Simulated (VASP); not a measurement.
# Shielding tensors and field gradients of SO2

What are the shielding tensors of SO2? The cell has space group Aea2. The start is a cell from a database of measured crystal structures.

Method: LDA; plane waves and PAW (S, O), in the first sound run; inputs show where later runs differ, in VASP 6.6.1.

Most raw output is cut from this account.

### 1. Set-up

It takes space group Aea2 (No. 41, orthorhombic). Conventional cell: a = 6.070 Å, b = 5.940 Å, c = 6.140 Å, α = 90.00°, β = 90.00°, γ = 90.00°. Nearest to S lie 2 O at 1.43 Å. Nearest to O lie 1 S at 1.43 Å. Farther neighbours and most contacts between anions are not listed.

As a file:

```xyz
6
Lattice="6.0700 0.0000 0.0000 0.0000 2.9700 3.0700 0.0000 -2.9700 3.0700" Properties=species:S:1:pos:R:3 pbc="T T T"
S     3.0350    0.0000    3.0700
S     0.0000    0.0000    0.0000
O     3.8848   -0.8910    3.7945
O     2.1852    0.8910    3.7945
O     5.2202    2.0790    3.7945
O     0.8498   -2.0790    3.7945
```

### 2. Ground state

A ground-state run shows first whether the cell has a gap, which the next steps need; its size sets how fine their mesh has to be.

INCAR

```
SYSTEM = SO2
PREC = Accurate
ENCUT = 520
EDIFF = 1E-07
NELM = 100
ISMEAR = 0
SIGMA = 0.01
LREAL = .FALSE.
ALGO = Normal
GGA = CA
NBANDS = 24
LORBIT = 11
LWAVE = .FALSE.
LCHARG = .FALSE.
KPAR = 2
```

POSCAR

```
SO2
1.0
    6.0700000000      0.0000000000      0.0000000000
    0.0000000000      2.9700000000      3.0700000000
    0.0000000000     -2.9700000000      3.0700000000
S O
2 4
Direct
    0.5000000000      0.5000000000      0.5000000000
    0.0000000000      0.0000000000      0.0000000000
    0.6400000000      0.4680000000      0.7680000000
    0.3600000000      0.7680000000      0.4680000000
    0.8600000000      0.9680000000      0.2680000000
    0.1400000000      0.2680000000      0.9680000000
```

KPOINTS

```
Automatic mesh
0
Gamma
3 5 5
0 0 0
```

Potentials, in the order of the species: S and O (PBE family, release 64).

Started as:

```
> mpirun -np 2 vasp_std
```

Elapsed: 14 s, on 2 MPI ranks of AMD EPYC 9R45, shared host; peak memory 0.32 GiB; 26 s of CPU time.

The gap is read on the k-mesh alone, so it is an upper bound where the band edges lie off the mesh. The PAW data sets were made with PBE, though LDA sets exist; this is a small mismatch.

A gap read on the k-mesh alone can miss the band edges.

Numbers from this step:

| Item | Value |
| --- | --- |
| free energy (TOTEN) | -37.82 eV |
| Fermi energy | -1.467 eV |
| pressure | 0.6982 GPa |
| gap on the k-mesh | 2.758 eV |
| least direct gap on the k-mesh | 3.327 eV |

The cell has a gap of 2.76 eV on this mesh. Forces of up to 1.4 eV/Å remain in these settings, with PBE data sets under LDA.

### 3. Shielding tensors

This step: chemical shifts by linear response (GIPAW), LDA; plane waves and PAW (S, O) (VASP 6.6.1).

LCHIMAG computes the induced currents by linear response. It needs tightly converged orbitals and a cutoff well above the default; LEFG adds the field gradients at no cost.

INCAR

```
SYSTEM = SO2
PREC = Accurate
ENCUT = 560
EDIFF = 1E-09
NELM = 100
ISMEAR = 0
SIGMA = 0.01
LREAL = .FALSE.
ALGO = Normal
GGA = CA
NBANDS = 24
LWAVE = .FALSE.
LCHARG = .FALSE.
KPAR = 2
LCHIMAG = .TRUE.
LEFG = .TRUE.
DQ = 0.001
ICHIBARE = 1
LNMR_SYM_RED = .TRUE.
```

POSCAR is that of step 2.

KPOINTS

```
Automatic mesh
0
Gamma
4 6 6
0 0 0
```

The projector-augmented-wave data sets are S and O (LDA family, release 64).

Started as:

```
> mpirun -np 2 vasp_std
```

The job ended after 17 min (2 MPI ranks; peak memory 1.2 GiB; 35 min of CPU time).

The atoms bear forces, and field gradients depend strongly on their positions.

Numbers from this step:

```
free energy (TOTEN)            : -37.96 eV
Fermi energy                   : -1.404 eV
pressure                       : -0.3162 GPa
gap on the k-mesh              : 2.696 eV
least direct gap on the k-mesh : 3.336 eV
```

Valence and core; the G = 0 term is that of a spherical sample. NMR shielding, by row:

```
atom  isotropic shielding (ppm)  span (ppm)     skew  isotropic shielding without the G = 0 term (ppm)
  S1                     -274.5       493.9  -0.3798                                            -279.9
  S2                     -274.5       493.9  -0.3798                                            -279.9
  O3                     -269.8       782.2  -0.5877                                            -275.1
  O4                     -269.8       782.2  -0.5877                                            -275.1
  O5                     -269.8       782.2  -0.5877                                            -275.1
  O6                     -269.8       782.2  -0.5877                                            -275.1
```

Ordered as |Vzz| ≥ |Vxx| ≥ |Vyy|, the program's way. Electric field gradients, by row:

```
atom  Vxx (V/Å²)  Vyy (V/Å²)  Vzz (V/Å²)  asymmetry
  S1         143       16.16      -159.1      0.797
  S2         143       16.16      -159.1      0.797
  O3        64.6       36.02      -100.6      0.284
  O4        64.6       36.02      -100.6      0.284
  O5        64.6       36.02      -100.6      0.284
  O6        64.6       36.02      -100.6      0.284
```

### 4. Results

```json
{
  "S, isotropic shielding": "-274.5 ppm",
  "O, isotropic shielding": "-269.8 ppm"
}
```

What this shows: At LDA the isotropic shieldings are S -274.5 ppm; O -269.8 ppm. The widest tensor is that of O3, with a span (largest less smallest principal value) of 782 ppm. The largest field gradient is Vzz = -159 V/Å² at S1. Shifts were not obtained, since a shift is the shielding of a reference compound, computed alike, less these values. The G = 0 term is the part set by the sample's shape, taken here for a sphere. No finer mesh was run, so convergence in it isn't shown. VASP's guide advises NLSPLINE for shieldings, which this input doesn't set; the effect wasn't tested. The cell has space group Aea2. The atoms weren't relaxed and carry forces of up to 0.98 eV/Å at LDA in the first shielding run, so the numbers belong to the given coordinates, and a relaxation would change them.

[Lines on the potential files, build, host, timing and source positions are cut from VASP's logs without a mark.]

[Logs are printed without paths, hosts, clocks, repeated set-up lines and the standing remarks that a program may print on its own settings, such as how far it seeks lower states.]

[Hosts, paths, dates, database ids (printed as entryN), source tags and the programs' standing remarks are cut or masked in the printed files.]
